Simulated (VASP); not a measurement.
# Ti3InC (Pm-3m) in VASP: a series of runs

Runs on Ti3InC. Level: PBEsol. Tasks: single point.

Everything below comes from runs of VASP 6.6.1. Logs are shortened: lines on timing, memory, paths and dates and some standing lists are left out, and cuts for length are marked.

## Step 1: The cell of the first run

The structure is cubic, space group Pm-3m (No. 221). The conventional cell has a = 4.024 Å, b = 4.024 Å, c = 4.024 Å, α = 90.00°, β = 90.00°, γ = 90.00°. Within 2.7 Å of Ti (site symmetry 4/mmm) lie 2 C at 2.01 Å. In (site symmetry m-3m) has 12 Ti at 2.85 Å and 8 C at 3.48 Å within 3.7 Å. Within 2.7 Å of C (site symmetry m-3m) lie 6 Ti at 2.01 Å.

## Step 2: Single point, PBEsol (13.03 Å³/atom)

Contents of INCAR:

```
SYSTEM = Ti3InC
PREC     = Accurate       ! precision mode
ENCUT    = 520            ! plane-wave cutoff, eV
EDIFF    = 1E-7           ! SCF threshold, eV
ISMEAR   = 0              ! smearing method
SIGMA    = 0.15           ! smearing width, eV
LREAL    = .False.        ! projectors in reciprocal space
LASPH    = .True.         ! aspherical terms in the spheres
NELM     = 80             ! most SCF steps
ALGO     = Normal         ! electronic algorithm
ISIF     = 2              ! what is computed and relaxed
LWAVE    = .False.        ! write WAVECAR
LCHARG   = .True.         ! write CHGCAR
GGA      = PS             ! functional
LELF     = .True.         ! ELF
LVHAR    = .True.       
NBANDS   = 34             ! bands
```

Contents of KPOINTS:

```
regular mesh
0
Gamma
  10 10 10
  0 0 0
```

Contents of POSCAR:

```
Ti3InC
1.0
    4.0237133086      0.0000000000      0.0000000000
    0.0000000000      4.0237133086      0.0000000000
    0.0000000000      0.0000000000      4.0237133086
Ti In C
3 1 1
Direct
    0.5000000000      0.5000000000      0.0000000000
    0.5000000000      0.0000000000      0.5000000000
    0.0000000000      0.5000000000      0.5000000000
    0.0000000000      0.0000000000      0.0000000000
    0.5000000000      0.5000000000      0.5000000000
```

Potentials or basis: VASP PAW PBE potentials, release 64 (Ti_sv, In_d, C).

On the command line:

```
cat potpaw_PBE.64/Ti_sv/POTCAR potpaw_PBE.64/In_d/POTCAR potpaw_PBE.64/C/POTCAR > POTCAR
mpirun -np 1 vasp_std > vasp.out
```

OUTCAR:

```text
SYSTEM = Ti3InC
   PREC = Accurate
   ENCUT = 520
   EDIFF = 1E-7
   ISMEAR = 0
   LREAL = .False.
   LASPH = .True.
   NELM = 80
   ISIF = 2
   GGA = PS

 ion  position               nearest neighbor table
   1  0.500  0.500  0.000-   5 2.01   5 2.01   4 2.85   2 2.85   2 2.85   3 2.85   3 2.85   2 2.85
                             4 2.85   2 2.85   3 2.85   4 2.85   3 2.85   4 2.85
   2  0.500  0.000  0.500-   5 2.01   5 2.01   4 2.85   1 2.85   1 2.85   4 2.85   1 2.85   3 2.85
                             3 2.85   1 2.85   3 2.85   4 2.85   4 2.85   3 2.85
   3  0.000  0.500  0.500-   5 2.01   5 2.01   4 2.85   1 2.85   1 2.85   4 2.85   2 2.85   4 2.85
                             4 2.85   1 2.85   2 2.85   2 2.85   1 2.85   2 2.85
   4  0.000  0.000  0.000-   1 2.85   2 2.85   3 2.85   2 2.85   3 2.85   1 2.85   3 2.85   3 2.85
                             1 2.85   2 2.85   2 2.85   1 2.85
   5  0.500  0.500  0.500-   1 2.01   2 2.01   3 2.01   1 2.01   2 2.01   3 2.01

  LATTYP: Found a simple cubic cell.
 ALAT       =     4.0237133086

  Lattice vectors:

 A1 = (   4.0237133086,   0.0000000000,   0.0000000000)
 A2 = (   0.0000000000,   4.0237133086,   0.0000000000)
 A3 = (   0.0000000000,   0.0000000000,   4.0237133086)

Analysis of symmetry for initial positions (statically):
=====================================================================
 Subroutine PRICEL returns:
 Original cell was already a primitive cell.

 Routine SETGRP: Setting up the symmetry group for a
 simple cubic supercell.

 Subroutine GETGRP returns: Found 48 space group operations
 (whereof 48 operations were pure point group operations)
 out of a pool of 48 trial point group operations.

The static configuration has the point symmetry O_h .

Analysis of symmetry for dynamics (positions and initial velocities):
=====================================================================
 Subroutine PRICEL returns:
 Original cell was already a primitive cell.

 Routine SETGRP: Setting up the symmetry group for a
 simple cubic supercell.

 Subroutine GETGRP returns: Found 48 space group operations
 (whereof 48 operations were pure point group operations)
 out of a pool of 48 trial point group operations.

The dynamic configuration has the point symmetry O_h .

 Subroutine INISYM returns: Found 48 space group operations
 (whereof 48 operations are pure point group operations),
 and found     1 'primitive' translations

----------------------------------------------------------------------------------------

                                     Primitive cell

  volume of cell :      65.1450

  direct lattice vectors                    reciprocal lattice vectors
     4.023713309  0.000000000  0.000000000     0.248526653  0.000000000  0.000000000
     0.000000000  4.023713309  0.000000000     0.000000000  0.248526653  0.000000000
     0.000000000  0.000000000  4.023713309     0.000000000  0.000000000  0.248526653

  length of vectors
     4.023713309  4.023713309  4.023713309     0.248526653  0.248526653  0.248526653

  position of ions in fractional coordinates (direct lattice)
     0.500000000  0.500000000  0.000000000
     0.500000000  0.000000000  0.500000000
     0.000000000  0.500000000  0.500000000
     0.000000000  0.000000000  0.000000000
     0.500000000  0.500000000  0.500000000

  ion indices of the primitive-cell ions
   primitive index   ion index
                 1           1
                 2           2
                 3           3
                 4           4
                 5           5

----------------------------------------------------------------------------------------

 KPOINTS: regular mesh

Automatic generation of k-mesh.
 Grid dimensions read from file:
 generate k-points for:   10   10   10

 Generating k-lattice:

  Cartesian coordinates                     Fractional coordinates (reciprocal lattice)
     0.024852665  0.000000000  0.000000000     0.100000000  0.000000000  0.000000000
     0.000000000  0.024852665  0.000000000     0.000000000  0.100000000  0.000000000
     0.000000000  0.000000000  0.024852665     0.000000000  0.000000000  0.100000000

  Length of vectors
     0.024852665  0.024852665  0.024852665

  Shift w.r.t. Gamma in fractional coordinates (k-lattice)
     0.000000000  0.000000000  0.000000000

 Subroutine IBZKPT returns following result:
 ===========================================

 Found     56 irreducible k-points:

 Following reciprocal coordinates:
            Coordinates               Weight
  0.000000  0.000000  0.000000      1.000000
  0.100000  0.000000  0.000000      6.000000
  0.200000  0.000000  0.000000      6.000000
  0.300000  0.000000  0.000000      6.000000
  0.400000  0.000000  0.000000      6.000000
  0.500000  0.000000  0.000000      3.000000
[... 16 lines left out ...]
  0.200000  0.100000  0.100000     24.000000
  0.300000  0.100000  0.100000     24.000000
 [... further k-points ...]
   k-points           NKPTS =     56   k-points in BZ     NKDIM =     56   number of bands    NBANDS=     34
   number of dos      NEDOS =    301   number of ions     NIONS =      5
   total plane-waves  NPLWV =  27000
   dimension x,y,z NGX =    30 NGY =   30 NGZ =   30
   dimension x,y,z NGXF=    60 NGYF=   60 NGZF=   60
   ions per type =               3   1   1
   NGX,Y,Z   is equivalent  to a cutoff of  12.39, 12.39, 12.39 a.u.
   NGXF,Y,Z  is equivalent  to a cutoff of  24.79, 24.79, 24.79 a.u.
 SYSTEM =  Ti3InC
   PREC   = accura    normal or accurate (medium, high low for compatibility)
   ISTART =      0    job   : 0-new  1-cont  2-samecut
   ICHARG =      2    charge: 1-file 2-atom 10-const
   ISPIN  =      1    spin polarized calculation?
   LNONCOLLINEAR =      F non collinear calculations
   LSORBIT =      F    spin-orbit coupling
   LASPH  =      T    aspherical Exc in radial PAW
   ENCUT  =  520.0 eV  38.22 Ry    6.18 a.u.   7.48  7.48  7.48*2*pi/ulx,y,z
   NELM   =     80;   NELMIN=  2; NELMDL= -5     # of ELM steps
   EDIFF  = 0.1E-06   stopping-criterion for ELM
   LREAL  =      F    real-space projection
   EDIFFG = 0.1E-05   stopping-criterion for IOM
   NSW    =      0    number of steps for IOM
   IBRION =     -1    ionic relax: 0-MD 1-quasi-New 2-CG
   NFREE  =      0    steps in history (QN), initial steepest desc. (CG)
   ISIF   =      2    stress and relaxation
   ISYM   =      2    0-nonsym 1-usesym 2-fastsym
   POTIM  = 0.5000    time-step for ionic-motion
   TEBEG  =    0.0;   TEEND  =   0.0 temperature during run
   PSTRESS=    0.0 pullay stress
   NELECT =      53.0000    total number of electrons
   NUPDOWN=      -1.0000    fix difference up-down
   EMIN   =  10.00;   EMAX   =-10.00  energy-range for DOS
   EFERMI =   0.00;   METHOD = LEGACY
   ISMEAR =     0;   SIGMA  =   0.15  broadening in eV -4-tet -1-fermi 0-gaus
   EFERMI_NEDOS =   21; number of points for ismear=-14 and -15
   IALGO  =     38    algorithm
   IMIX   =      4    mixing-type and parameters
     AMIX     =   0.40;   BMIX     =  1.00
     AMIX_MAG =   1.60;   BMIX_MAG =  1.00
  volume/ion in A,a.u.               =      13.03        87.92
  Fermi-wavevector in a.u.,A,eV,Ry     =   1.528292  2.888054 31.778820  2.335677
  Thomas-Fermi vector in A             =   2.636071
   LORBIT       =      0    0 simple, 1 ext, 2 COOP (PROOUT), +10 PAW based schemes
   GGA     = PS    functional components
   LHFCALC =     F    Hartree Fock is set to
   AEXX    =    0.0000 exact exchange contribution
   IVDW    =     0    specifies the selected vdW correction
   LEPSILON=     F    determine dielectric tensor
   LRPA    =     F    only Hartree local field effects (RPA)
 non-spin polarized calculation
 Gauss-broadening in eV      SIGMA  =   0.15
  energy-cutoff  :      520.00
  volume of cell :       65.14
 maximum number of plane-waves:      1775
 NGX is ok and might be reduce to    30
   NGX = 15   NGY = 15   NGZ = 15

 number of electron      52.9999992 magnetization

 Free energy of the ion-electron system (eV)
  ---------------------------------------------------
  ext. energy  EPLUGINS =         0.00000000
  ---------------------------------------------------
  free energy    TOTEN  =       -40.10588952 eV

  energy without entropy =      -40.07338357  energy(sigma->0) =      -40.08963655

 E-fermi :  11.0472     XC(G=0): -12.7040

 val. band max:       11.0191751065   @ k =   0.4000   0.4000   0.0000
 cond. band min:      11.0546283137   @ k =   0.5000   0.3000   0.1000
 fundamental gap:      0.0354532072
 Fermi energy:        11.0471868062

 k-point     1 :       0.0000    0.0000    0.0000
  band No.  band energies     occupation
      1     -45.4273      2.00000
      2     -45.2484      2.00000
      3     -45.2484      2.00000
      4     -22.0943      2.00000
      5     -22.0943      2.00000
      6     -22.0943      2.00000
[... 26 lines left out ...]
     33      13.9000      0.00000
     34      13.9000      0.00000

 k-point     2 :       0.1000    0.0000    0.0000
  band No.  band energies     occupation
      1     -45.4234      2.00000
      2     -45.2523      2.00000
      3     -45.2483      2.00000
      4     -22.0857      2.00000
      5     -22.0857      2.00000
      6     -22.0814      2.00000
[... 26 lines left out ...]
     33      14.2634      0.00000
     34      14.3055      0.00000

 k-point     3 :       0.2000    0.0000    0.0000
  band No.  band energies     occupation
      1     -45.4123      2.00000
      2     -45.2634      2.00000
      3     -45.2482      2.00000
      4     -22.0615      2.00000
      5     -22.0615      2.00000
      6     -22.0435      2.00000
[... 26 lines left out ...]
     33      14.2568      0.00000
     34      14.8022      0.00000
[... 704 lines left out ...]
 k-point    23 :       0.2000    0.1000    0.1000
  band No.  band energies     occupation
      1     -45.4053      2.00000
      2     -45.2647      2.00000
      3     -45.2538      2.00000
      4     -22.1061      2.00000
      5     -22.0214      2.00000
      6     -21.9910      2.00000
[... 26 lines left out ...]
     33      13.9841      0.00000
     34      14.5374      0.00000

 k-point    24 :       0.3000    0.1000    0.1000
  band No.  band energies     occupation
      1     -45.3893      2.00000
      2     -45.2807      2.00000
      3     -45.2537      2.00000
      4     -22.0854      2.00000
      5     -21.9874      2.00000
      6     -21.9320      2.00000
[... 26 lines left out ...]
     33      13.7207      0.00000
     34      14.6761      0.00000

 [... further k-points ...]
[... 5 lines left out ...]
  --------------------------------------------------------------------------------------
  -------------------------------------------------------------------------------------
  Total       10.7992658     10.7992658     10.7992658      0.0000000     -0.0000000      0.0000000
  in kB      265.5973425    265.5973425    265.5973425      0.0000000     -0.0000000      0.0000000
  external PRESSURE =     265.5973425 kB  Pullay stress =       0.0000000 kB

 VOLUME and BASIS-vectors are now :
 -----------------------------------------------------------------------------
  energy-cutoff  :      520.00
  volume of cell :       65.14
      direct lattice vectors                 reciprocal lattice vectors
     4.023713309  0.000000000  0.000000000     0.248526653  0.000000000  0.000000000
     0.000000000  4.023713309  0.000000000     0.000000000  0.248526653  0.000000000
     0.000000000  0.000000000  4.023713309     0.000000000  0.000000000  0.248526653

 POSITION                                       TOTAL-FORCE (eV/Angst)
 -----------------------------------------------------------------------------------
      2.01186      2.01186      0.00000         0.000000      0.000000      0.000000
      2.01186      0.00000      2.01186         0.000000      0.000000      0.000000
      0.00000      2.01186      2.01186         0.000000      0.000000      0.000000
      0.00000      0.00000      0.00000         0.000000      0.000000      0.000000
      2.01186      2.01186      2.01186         0.000000      0.000000      0.000000
 -----------------------------------------------------------------------------------
    total drift:                                0.000000      0.000000     -0.000000

  FREE ENERGIE OF THE ION-ELECTRON SYSTEM (eV)
  ---------------------------------------------------
  free  energy   TOTEN  =       -40.1058895238 eV

  energy  without entropy=      -40.0733835740  energy(sigma->0) =      -40.08963655
```

It took 59 s on 1 thread of Intel Xeon 6975P-C (Granite Rapids), shared host; peak memory 0.25 GiB.

Results:

```
Free energy            : -40.1059 eV
Pressure               : 26.6 GPa
Band gap on the k mesh : zero (an odd number of electrons rules out a gap without spin polarisation)
```

Caveat: the cell stands under pressure; the PAW data sets were made with another functional, which shifts forces and pressure a little; spin-orbit coupling is left out, which moves the levels of the heavy elements.

## Step 3: Single point, PBEsol (13.62 Å³/atom)

This run uses another cell than the first one, of 13.62 Å³/atom.

Contents of INCAR:

```
SYSTEM = Ti3InC
PREC = Accurate
ENCUT = 520
EDIFF = 1E-6
ISMEAR = 0
SIGMA = 0.15
LREAL = .FALSE.
LASPH = .TRUE.
NELM = 60
ALGO = Normal
ISIF = 2
LWAVE = .FALSE.
LCHARG = .FALSE.
GGA = PS
NBANDS = 34
```

Contents of KPOINTS:

```
regular mesh
0
G
  10 10 10
  0 0 0
```

Changes to POSCAR since step 2:

```diff
@@ -2,5 +2,5 @@
 1.0
-    4.0237133086      0.0000000000      0.0000000000
-    0.0000000000      4.0237133086      0.0000000000
-    0.0000000000      0.0000000000      4.0237133086
+    4.0838548087      0.0000000000      0.0000000000
+    0.0000000000      4.0838548087      0.0000000000
+    0.0000000000      0.0000000000      4.0838548087
 Ti In C
```

Potentials or basis: VASP PAW PBE potentials, release 64 (Ti_sv, In_d, C).

On the command line:

```
cat potpaw_PBE.64/Ti_sv/POTCAR potpaw_PBE.64/In_d/POTCAR potpaw_PBE.64/C/POTCAR > POTCAR
mpirun -np 1 vasp_std > vasp.out
```

Run time: 51 s. Hardware: 1 thread of Intel Xeon 6975P-C (Granite Rapids), shared host; peak memory 0.25 GiB.

The run converged. Its results:

```yaml
Free_energy: -40.4966 eV
Pressure: 15.9 GPa
Band_gap_on_the_k_mesh: zero (an odd number of electrons rules out a gap without spin polarisation)
```

Levels at points of the mesh, in eV from the Fermi level:
```
           k point  band 23  band 24  band 25  band 26  band 27  band 28  band 29  band 30  band 31  band 32
(0.00, 0.00, 0.00)    -1.58    -1.58    -1.55    -1.55    -1.55     1.66     1.66     1.66     2.31     2.31
(0.50, 0.00, 0.00)    -2.62    -1.75    -1.75    -1.26    -0.30     0.57     1.08     1.53     1.53     1.79
(0.50, 0.50, 0.00)    -2.60    -2.60    -1.85     0.24     0.24     0.34     0.34     1.37     1.49     2.10
(0.50, 0.50, 0.50)    -1.70    -1.70    -1.70     0.39     0.39     0.39     0.41     0.41     0.41     2.13
```

Caveat: the cell stands under pressure; the PAW data sets were made with another functional, which shifts forces and pressure a little; spin-orbit coupling is left out, which moves the levels of the heavy elements.

## Step 4: Single point, PBEsol (14.21 Å³/atom)

This run uses another cell than the first one, of 14.21 Å³/atom.

Contents of INCAR:

```
SYSTEM = Ti3InC
ALGO = Normal ; EDIFF = 1E-6
ENCUT = 520 ; GGA = PS
ISIF = 2 ; ISMEAR = 0
LASPH = .True. ; LCHARG = .True.
LELF = .True. ; LREAL = .False.
LVHAR = .True. ; LWAVE = .False.
NBANDS = 34 ; NELM = 60
PREC = Accurate ; SIGMA = 0.15
```

Contents of KPOINTS:

```
k-points
0
Gamma
  10 10 10
  0 0 0
```

Changes to POSCAR since step 3:

```diff
@@ -2,5 +2,5 @@
 1.0
-    4.0838548087      0.0000000000      0.0000000000
-    0.0000000000      4.0838548087      0.0000000000
-    0.0000000000      0.0000000000      4.0838548087
+    4.1421781346      0.0000000000      0.0000000000
+    0.0000000000      4.1421781346      0.0000000000
+    0.0000000000      0.0000000000      4.1421781346
 Ti In C
```

On the command line:

```
cat potpaw_PBE.64/Ti_sv/POTCAR potpaw_PBE.64/In_d/POTCAR potpaw_PBE.64/C/POTCAR > POTCAR
mpirun -np 1 vasp_std > vasp.out
```

Wall time 43 s (1 thread of Intel Xeon 6975P-C (Granite Rapids), shared host); peak memory 0.25 GiB.

The run converged. Its results:

- Free energy: -40.7082 eV
- Pressure: 7.2 GPa
- Band gap on the k mesh: zero (an odd number of electrons rules out a gap without spin polarisation)

Levels at points of the mesh, in eV from the Fermi level:
```tsv
k point	band 23	band 24	band 25	band 26	band 27	band 28	band 29	band 30	band 31	band 32
(0.00, 0.00, 0.00)	-1.53	-1.53	-1.46	-1.46	-1.46	1.55	1.55	1.55	2.19	2.19
(0.50, 0.00, 0.00)	-2.60	-1.68	-1.68	-1.18	-0.31	0.54	1.01	1.45	1.45	1.69
(0.50, 0.50, 0.00)	-2.50	-2.50	-1.76	0.22	0.22	0.33	0.33	1.29	1.38	1.99
(0.50, 0.50, 0.50)	-1.70	-1.70	-1.70	0.36	0.36	0.36	0.37	0.37	0.37	2.00
```

Caveat: the cell stands under pressure; the PAW data sets were made with another functional, which shifts forces and pressure a little; spin-orbit coupling is left out, which moves the levels of the heavy elements.

## Step 5: Single point, PBEsol (15.40 Å³/atom)

This run uses another cell than the first one, of 15.40 Å³/atom.

Contents of INCAR:

```
SYSTEM = Ti3InC
PREC = Accurate
ENCUT = 520
EDIFF = 1E-7
ISMEAR = 0
SIGMA = 0.15
LREAL = .False.
LASPH = .True.
NELM = 80
ALGO = Normal
ISIF = 2
LWAVE = .False.
LCHARG = .True.
GGA = PS
LELF = .True.
LVHAR = .True.
NBANDS = 34
```

Contents of KPOINTS:

```
regular mesh
0
Gamma
  10 10 10
  0 0 0
```

Changes to POSCAR since step 4:

```diff
@@ -2,5 +2,5 @@
 1.0
-    4.1421781346      0.0000000000      0.0000000000
-    0.0000000000      4.1421781346      0.0000000000
-    0.0000000000      0.0000000000      4.1421781346
+    4.2541366874      0.0000000000      0.0000000000
+    0.0000000000      4.2541366874      0.0000000000
+    0.0000000000      0.0000000000      4.2541366874
 Ti In C
```

On the command line:

```
cat potpaw_PBE.64/Ti_sv/POTCAR potpaw_PBE.64/In_d/POTCAR potpaw_PBE.64/C/POTCAR > POTCAR
mpirun -np 1 vasp_std > vasp.out
```

Wall time 50 s (1 thread of Intel Xeon 6975P-C (Granite Rapids), shared host); peak memory 0.26 GiB.

It converged, with:

| Item | Value |
| --- | --- |
| Free energy | -40.7238 eV |
| Pressure | -5.6 GPa |
| Band gap on the k mesh | zero (an odd number of electrons rules out a gap without spin polarisation) |

Levels at points of the mesh, in eV from the Fermi level:
```
           k point  band 23  band 24  band 25  band 26  band 27  band 28  band 29  band 30  band 31  band 32
(0.00, 0.00, 0.00)    -1.43    -1.43    -1.31    -1.31    -1.31     1.38     1.38     1.38     1.97     1.97
(0.50, 0.00, 0.00)    -2.55    -1.56    -1.56    -1.04    -0.30     0.48     0.89     1.31     1.31     1.51
(0.50, 0.50, 0.00)    -2.31    -2.31    -1.60     0.19     0.19     0.30     0.30     1.15     1.18     1.77
(0.50, 0.50, 0.50)    -1.68    -1.68    -1.68     0.30     0.30     0.30     0.34     0.34     0.34     1.77
```

Caveat: the cell stands under tension; the PAW data sets were made with another functional, which shifts forces and pressure a little; spin-orbit coupling is left out, which moves the levels of the heavy elements.

## Step 6: Summary

```csv
cell,gap on the mesh (eV),pressure (GPa)
"a = 4.024 Å, 5 atoms",none,26.6
"a = 4.084 Å, 5 atoms",none,15.9
"a = 4.142 Å, 5 atoms",none,7.2
"a = 4.254 Å, 5 atoms",none,-5.6
```

Alike in all rows: task single point; level PBEsol; potentials or basis VASP PAW PBE potentials, release 64 (Ti_sv, In_d, C); no spin polarisation; k mesh 10 × 10 × 10; cutoff (eV) 520; smearing gaussian 0.15 eV.

Caveats: the PAW data sets were made with another functional, which shifts forces and pressure a little; spin-orbit coupling is left out, which moves the levels of the heavy elements; the cell stands under pressure (at least some runs); the cell stands under tension (at least some runs).

Total energies depend on the potentials used, so only differences within one code and one set of settings carry meaning.
